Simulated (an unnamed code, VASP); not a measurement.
**YCo4B: VASP beside the unnamed code**

One calculation is typed for both programs; each brings its own data sets and cutoff. How far apart do they land? The cell is taken from a series of VASP runs on this material, whose earlier steps may have relaxed, scaled or displaced it; both programs get it as it stands.

Main program and level: unnamed code; plane waves, with VASP 6.6.1 beside it; single point at PBE.

In doubt: warnings of the run leave room for a lower electronic state, so energies may not be the lowest and differences between runs may mislead.

### Step 1. The starting structure

The structure is hexagonal, space group P6/mmm (No. 191). The conventional cell has a = 5.020 Å, b = 5.020 Å, c = 6.893 Å, α = 90.00°, β = 90.00°, γ = 120.00°. Nearest to Y lie 6 B at 2.90 Å and 12 Co at 2.92 Å. Nearest to Y lie 18 Co at 2.90 to 3.18 Å. Co has 9 Co at 2.43 to 2.90 Å and 3 Y at 2.90 Å nearest. Co has 2 B at 2.08 Å and 7 Co at 2.43 to 2.99 Å and 4 Y at 2.92 to 3.18 Å nearest. Nearest to B lie 6 Co at 2.08 Å and 3 B at 2.90 Å and 3 Y at 2.90 Å. Farther neighbours are not listed.

Structure file:

```cif
data_structure
_symmetry_space_group_name_H-M 'P6/mmm'
_symmetry_Int_Tables_number 191
_cell_length_a 5.0200
_cell_length_b 5.0200
_cell_length_c 6.8930
_cell_angle_alpha 90.000
_cell_angle_beta 90.000
_cell_angle_gamma 120.000
_cell_volume 150.43
loop_
_atom_site_label
_atom_site_type_symbol
_atom_site_symmetry_multiplicity
_atom_site_Wyckoff_symbol
_atom_site_fract_x
_atom_site_fract_y
_atom_site_fract_z
_atom_site_occupancy
Y1 Y 1 b 0.00000 0.00000 0.50000 1
Y2 Y 1 a 0.00000 0.00000 0.00000 1
Co1 Co 2 c 0.33333 0.66667 0.00000 1
Co2 Co 6 i 0.50000 0.00000 0.28300 1
B1 B 2 d 0.33333 0.66667 0.50000 1
```

### Step 2. VASP: single point, PBE

A single point gives forces, pressure and levels at one fixed geometry, so differences don't come from the geometry; what else differs is listed under the comparison.

Lines of VASP's logs that name or quote its potential files are left out.

The input, INCAR:

```
SYSTEM = YCo4B
PREC = Normal
ENCUT = 390
EDIFF = 1E-06
NELM = 150
ISMEAR = -1
SIGMA = 0.05
LREAL = .FALSE.
ALGO = Normal
GGA = PE
NBANDS = 76
ISPIN = 2
MAGMOM = 0 0 2 -2 -2 2 -2 2 -2 2 0 0
LASPH = .TRUE.
LMAXMIX = 4
LORBIT = 11
LWAVE = .FALSE.
LCHARG = .FALSE.
KPAR = 4
AMIX = 0.2
BMIX = 1E-04
AMIX_MAG = 0.8
BMIX_MAG = 1E-04
```

The input, POSCAR:

```
YCo4B
1.0
    5.0200000000      0.0000000000      0.0000000000
   -2.5100000000      4.3474475270      0.0000000000
    0.0000000000      0.0000000000      6.8930000000
Y Co B
2 8 2
Direct
    0.0000000000      0.0000000000      0.5000000000
    0.0000000000      0.0000000000      0.0000000000
    0.3333333333      0.6666666667      0.0000000000
    0.6666666667      0.3333333333      0.0000000000
    0.5000000000      0.0000000000      0.2830000000
    0.5000000000      0.5000000000      0.2830000000
    0.0000000000      0.5000000000      0.2830000000
    0.0000000000      0.5000000000      0.7170000000
    0.5000000000      0.5000000000      0.7170000000
    0.5000000000      0.0000000000      0.7170000000
    0.3333333333      0.6666666667      0.5000000000
    0.6666666667      0.3333333333      0.5000000000
```

The input, KPOINTS:

```
Automatic mesh
0
Gamma
10 10 8
0 0 0
```

Potentials, in the order of the species: Y_sv, Co and B (PBE family, release 64).

Run with:

```console
> mpirun -np 4 vasp_std
```

Numbers of over 12 decimals in the logs are rounded to 6 here.

The program printed:

```text
[banner, memory and clock lines left out]
running    4 mpi-ranks, on    1 nodes
 distrk:  each k-point on    1 cores,    4 groups
 distr:  one band on    1 cores,    1 groups

 POSCAR found type information on POSCAR Y CoB
 POSCAR found :  3 types and      12 ions
 LDA part: xc-table for (Slater+PW92), standard interpolation
 POSCAR, INCAR and KPOINTS ok, starting setup
 FFT: planning ... GRIDC
 FFT: planning ... GRID_SOFT
 FFT: planning ... GRID
 WAVECAR not read
 entering main loop
       N       E                     dE             d eps       ncg     rms          rms(c)
DAV:   1     0.754542164634E+03    0.75454E+03   -0.34277E+04 69008   0.130E+03
DAV:   2    -0.150349580239E+02   -0.76958E+03   -0.72196E+03 69012   0.349E+02
DAV:   3    -0.952350444150E+02   -0.80200E+02   -0.71281E+02 77564   0.127E+02
DAV:   4    -0.101264113932E+03   -0.60291E+01   -0.59273E+01110060   0.290E+01
DAV:   5    -0.101475563687E+03   -0.21145E+00   -0.21045E+00101392   0.470E+00    0.740E+01
DAV:   6    -0.951888523600E+02    0.62867E+01   -0.69405E+01 89012   0.844E+01    0.423E+01
DAV:   7    -0.109045880874E+03   -0.13857E+02   -0.47536E+01 88948   0.123E+02    0.706E+01
DAV:   8    -0.881890004944E+02    0.20857E+02   -0.45585E+01 97684   0.516E+01    0.351E+01
DAV:   9    -0.924418036944E+02   -0.42528E+01   -0.17116E+01100608   0.558E+01    0.482E+01
DAV:  10    -0.863719386385E+02    0.60699E+01   -0.19429E+01103500   0.372E+01    0.243E+01
DAV:  11    -0.858681860647E+02    0.50375E+00   -0.33402E+00 95088   0.165E+01    0.143E+01
DAV:  12    -0.858224297218E+02    0.45756E-01   -0.90479E-01108952   0.895E+00    0.425E+00
DAV:  13    -0.858087577992E+02    0.13672E-01   -0.38956E-01 93160   0.397E+00    0.311E+00
DAV:  14    -0.858062476574E+02    0.25101E-02   -0.72386E-02 96008   0.294E+00    0.208E+00
[...]
DAV:  21    -0.858009068579E+02   -0.44652E-04   -0.20424E-04103820   0.108E-01    0.102E-01
DAV:  22    -0.858010478940E+02   -0.14104E-03   -0.35905E-04 97644   0.204E-01    0.750E-02
DAV:  23    -0.858011470885E+02   -0.99195E-04   -0.48759E-04105212   0.218E-01    0.467E-02
DAV:  24    -0.858011890133E+02   -0.41925E-04   -0.20819E-04102792   0.127E-01    0.328E-02
DAV:  25    -0.858012005838E+02   -0.11571E-04   -0.52710E-05100596   0.616E-02    0.260E-02
DAV:  26    -0.858012114722E+02   -0.10888E-04   -0.11286E-04105268   0.109E-01    0.168E-02
DAV:  27    -0.858012130702E+02   -0.15980E-05   -0.22839E-05 98276   0.333E-02    0.110E-02
DAV:  28    -0.858012130179E+02    0.52225E-07   -0.30126E-06 43688   0.138E-02
   1 F= -.85801213E+02 E0= -.85736689E+02  d E =-.129049E+00  mag=    -0.0000
```

OUTCAR, selected parts (step 2):

```text
ion  position               nearest neighbor table
   1  0.000  0.000  0.500-  11 2.90  12 2.90  12 2.90  11 2.90  12 2.90  11 2.90   5 2.92   5 2.92
                            10 2.92  10 2.92   7 2.92   8 2.92   9 2.92   6 2.92   7 2.92   8 2.92
   2  0.000  0.000  0.000-   3 2.90   4 2.90   4 2.90   3 2.90   4 2.90   3 2.90   5 3.18  10 3.18
                             5 3.18  10 3.18   7 3.18   7 3.18   8 3.18   8 3.18   9 3.18   6 3.18
   3  0.333  0.667  0.000-   7 2.43   8 2.43   5 2.43  10 2.43   9 2.43   6 2.43   4 2.90   2 2.90
                             4 2.90   2 2.90   2 2.90   4 2.90
   4  0.667  0.333  0.000-   7 2.43   8 2.43   5 2.43  10 2.43   9 2.43   6 2.43   3 2.90   2 2.90
                             3 2.90   2 2.90   2 2.90   3 2.90
   5  0.500  0.000  0.283-  11 2.08  12 2.08   3 2.43   4 2.43   6 2.51   7 2.51   6 2.51   7 2.51
                             1 2.92   1 2.92  10 2.99   2 3.18   2 3.18
   6  0.500  0.500  0.283-  11 2.08  12 2.08   3 2.43   4 2.43   7 2.51   7 2.51   5 2.51   5 2.51
                             1 2.92   1 2.92   9 2.99   2 3.18   2 3.18
   7  0.000  0.500  0.283-  11 2.08  12 2.08   3 2.43   4 2.43   6 2.51   6 2.51   5 2.51   5 2.51
                             1 2.92   1 2.92   8 2.99   2 3.18   2 3.18
   8  0.000  0.500  0.717-  11 2.08  12 2.08   3 2.43   4 2.43   9 2.51   9 2.51  10 2.51  10 2.51
                             1 2.92   1 2.92   7 2.99   2 3.18   2 3.18
   9  0.500  0.500  0.717-  11 2.08  12 2.08   3 2.43   4 2.43   8 2.51   8 2.51  10 2.51  10 2.51
                             1 2.92   1 2.92   6 2.99   2 3.18   2 3.18
  10  0.500  0.000  0.717-  11 2.08  12 2.08   3 2.43   4 2.43   8 2.51   9 2.51   9 2.51   8 2.51
                             1 2.92   1 2.92   5 2.99   2 3.18   2 3.18
  11  0.333  0.667  0.500-   7 2.08   8 2.08   5 2.08  10 2.08   9 2.08   6 2.08   1 2.90   1 2.90
                             1 2.90
  12  0.667  0.333  0.500-   7 2.08   8 2.08   5 2.08  10 2.08   9 2.08   6 2.08   1 2.90   1 2.90
                             1 2.90

  LATTYP: Found a hexagonal cell.
 ALAT       =     5.0200000000
 C/A-ratio  =     1.3731075697

 Subroutine GETGRP returns: Found 24 space group operations
 (whereof 24 operations were pure point group operations)

The static configuration has the point symmetry D_6h.

 Found    227 irreducible k-points:

   k-points           NKPTS =    227   k-points in BZ     NKDIM =    227   number of bands    NBANDS=     76

   dimension x,y,z NGX =    24 NGY =   24 NGZ =   36
   dimension x,y,z NGXF=    48 NGYF=   48 NGZF=   72

   ENCUT  =  390.0 eV  28.66 Ry    5.35 a.u.   8.08  8.08 11.10*2*pi/ulx,y,z

   NELECT =     100.0000    total number of electrons

 k-points in reciprocal lattice and weights: Automatic mesh
   0.00000000  0.00000000  0.00000000       0.001
   0.10000000 -0.00000000  0.00000000       0.005
  -0.10000000  0.10000000  0.00000000       0.003
   0.20000000 -0.00000000  0.00000000       0.005
  -0.20000000  0.20000000  0.00000000       0.003
   0.30000000 -0.00000000  0.00000000       0.005
  -0.30000000  0.30000000  0.00000000       0.003
   0.40000000 -0.00000000  0.00000000       0.005
  -0.40000000  0.40000000  0.00000000       0.003
[...]
0.30000000  0.30000000  0.50000000       0.003
  -0.30000000 -0.40000000  0.50000000       0.005

 average (electrostatic) potential at core
       1 -31.9819       2 -32.2213       3 -80.7244       4 -80.7244       5 -80.4997
       6 -80.4998       7 -80.4997       8 -80.4997       9 -80.4998      10 -80.4997
      11 -24.6872      12 -24.6872

 E-fermi :   7.7004

 spin component 1
 k-point     1 :       0.0000    0.0000    0.0000
  band No.  band energies     occupation
    ...
     44       7.3292      0.99940
     45       7.3292      0.99940
     46       7.3471      0.99915
     47       7.3471      0.99915
     48       7.3793      0.99838
     49       7.7298      0.35712
     50       7.7298      0.35711
     51       7.9551      0.00609
     52       7.9552      0.00609
     53       8.1560      0.00011
    ...

 k-point     2 :       0.1000   -0.0000    0.0000
  band No.  band energies     occupation
    ...
     44       7.2507      0.99988
     45       7.2997      0.99967
     46       7.3604      0.99889
     47       7.4617      0.99162
     48       7.5414      0.96006
     49       7.7144      0.43050
     50       7.8388      0.05910
     51       7.9318      0.00968
     52       7.9814      0.00361
     53       8.1402      0.00015
    ...

 k-point     3 :      -0.1000    0.1000    0.0000
  band No.  band energies     occupation
    ...
     44       7.2507      0.99988
     45       7.2997      0.99967
     46       7.3604      0.99889
     47       7.4617      0.99162
     48       7.5414      0.96007
     49       7.7144      0.43052
     50       7.8388      0.05910
     51       7.9318      0.00968
     52       7.9814      0.00361
     53       8.1402      0.00015
    ...

 k-point     4 :       0.2000   -0.0000    0.0000
  band No.  band energies     occupation
    ...
     45       7.2380      0.99990
     46       7.3145      0.99956
     47       7.4776      0.98852
     48       7.5001      0.98213
     49       7.6270      0.81291
     50       7.7509      0.26712
     51       7.8763      0.02881
     52       8.0305      0.00135
     53       8.1368      0.00016
     54       8.2471      0.00002
    ...

 k-point     5 :      -0.2000    0.2000    0.0000
  band No.  band energies     occupation
    ...
     45       7.2381      0.99990
     46       7.3145      0.99956
     47       7.4776      0.98852
     48       7.5000      0.98214
     49       7.6269      0.81294
     50       7.7509      0.26713
     51       7.8763      0.02880
     52       8.0305      0.00136
     53       8.1368      0.00016
     54       8.2472      0.00002
    ...

 k-point     6 :       0.3000   -0.0000    0.0000
  band No.  band energies     occupation
    ...
     46       7.2639      0.99984
     47       7.4081      0.99712
     48       7.4267      0.99582
     49       7.4994      0.98236
     50       7.5737      0.92649
     51       7.8303      0.06923
     52       8.0095      0.00206
     53       8.0408      0.00110
     54       8.1718      0.00008
     55       8.2447      0.00002
    ...

  Total       -5.3056412     -5.3040199     -4.8346525      0.0014041     -0.0000970      0.0001682
  in kB      -56.5069826    -56.4897144    -51.4907834      0.0149546     -0.0010331      0.0017919
  external PRESSURE =     -54.8291601 kB  Pullay stress =       0.0000000 kB

  energy-cutoff  :      390.00
  volume of cell :      150.43
      direct lattice vectors                 reciprocal lattice vectors
     5.020000000  0.000000000  0.000000000     0.199203187  0.115010014  0.000000000
    -2.510000000  4.347447527  0.000000000     0.000000000  0.230020028  0.000000000
     0.000000000  0.000000000  6.893000000     0.000000000  0.000000000  0.145074713

 POSITION                                       TOTAL-FORCE (eV/Angst)
 -----------------------------------------------------------------------------------
      0.00000      0.00000      3.44650         0.000000      0.000000     -0.000000
      0.00000      0.00000      0.00000         0.000000      0.000000     -0.000000
     -0.00000      2.89830      0.00000        -0.000015      0.000009      0.000104
      2.51000      1.44915      0.00000         0.000015     -0.000009     -0.000104
      2.51000      0.00000      1.95072        -0.000001     -0.000003      0.264142
      1.25500      2.17372      1.95072         0.000016     -0.000009      0.264151
     -1.25500      2.17372      1.95072         0.000002      0.000003      0.264142
     -1.25500      2.17372      4.94228        -0.000002     -0.000003     -0.264142
      1.25500      2.17372      4.94228        -0.000016      0.000009     -0.264151
      2.51000      0.00000      4.94228         0.000001      0.000003     -0.264142
     -0.00000      2.89830      3.44650         0.000038     -0.000022      0.000010
      2.51000      1.44915      3.44650        -0.000038      0.000022     -0.000010
 -----------------------------------------------------------------------------------
    total drift:                                0.000000      0.000000      0.000000

  FREE ENERGIE OF THE ION-ELECTRON SYSTEM (eV)
  ---------------------------------------------------
  free  energy   TOTEN  =       -85.8012130179 eV

  energy  without entropy=      -85.6721641902  energy(sigma->0) =      -85.73668860

 total charge
# of ion       s       p       d       f       tot
--------------------------------------------------
    1        2.226   6.450   1.081   0.067   9.825
    2        2.224   6.401   0.993   0.047   9.665
    3        0.500   0.451   7.244   0.000   8.194
    4        0.500   0.451   7.244   0.000   8.194
    5        0.497   0.529   7.357   0.000   8.382
    6        0.497   0.529   7.357   0.000   8.382
    7        0.497   0.529   7.357   0.000   8.382
    8        0.497   0.529   7.357   0.000   8.382
    9        0.497   0.529   7.357   0.000   8.382
   10        0.497   0.529   7.357   0.000   8.382
   11        0.720   1.076   0.000   0.000   1.796
   12        0.720   1.076   0.000   0.000   1.796
--------------------------------------------------
tot          9.873  19.075  60.701   0.114  89.763

 magnetization (x)
# of ion       s       p       d       f       tot
--------------------------------------------------
    1        0.000   0.000   0.000   0.000   0.000
    2        0.000   0.000   0.000   0.000   0.000
    3        0.000  -0.011  -1.300   0.000  -1.311
    4       -0.000   0.011   1.300   0.000   1.311
    5        0.000   0.000  -0.000   0.000  -0.000
    6        0.000   0.000  -0.000   0.000  -0.000
    7        0.000   0.000  -0.000   0.000  -0.000
    8       -0.000  -0.000   0.000   0.000   0.000
    9       -0.000  -0.000   0.000   0.000   0.000
   10       -0.000  -0.000   0.000   0.000   0.000
   11       -0.002   0.010   0.000   0.000   0.008
   12        0.002  -0.010   0.000   0.000  -0.008
--------------------------------------------------
tot          0.000   0.000   0.000   0.000   0.000

[... 1 further part left out ...]
```

The magnetic state follows from one typed start and may not be the lowest.

(Part 1 of 2 ends here.)

[Lines on the potential files, build, host, timing and source positions are cut from VASP's logs without a mark.]

[Logs are printed without paths, hosts, clocks, repeated set-up lines and the standing remarks that a program may print on its own settings, such as how far it seeks lower states.]

[Hosts, paths, dates, database ids (printed as entryN), source tags and the programs' standing remarks are cut or masked in the printed files.]
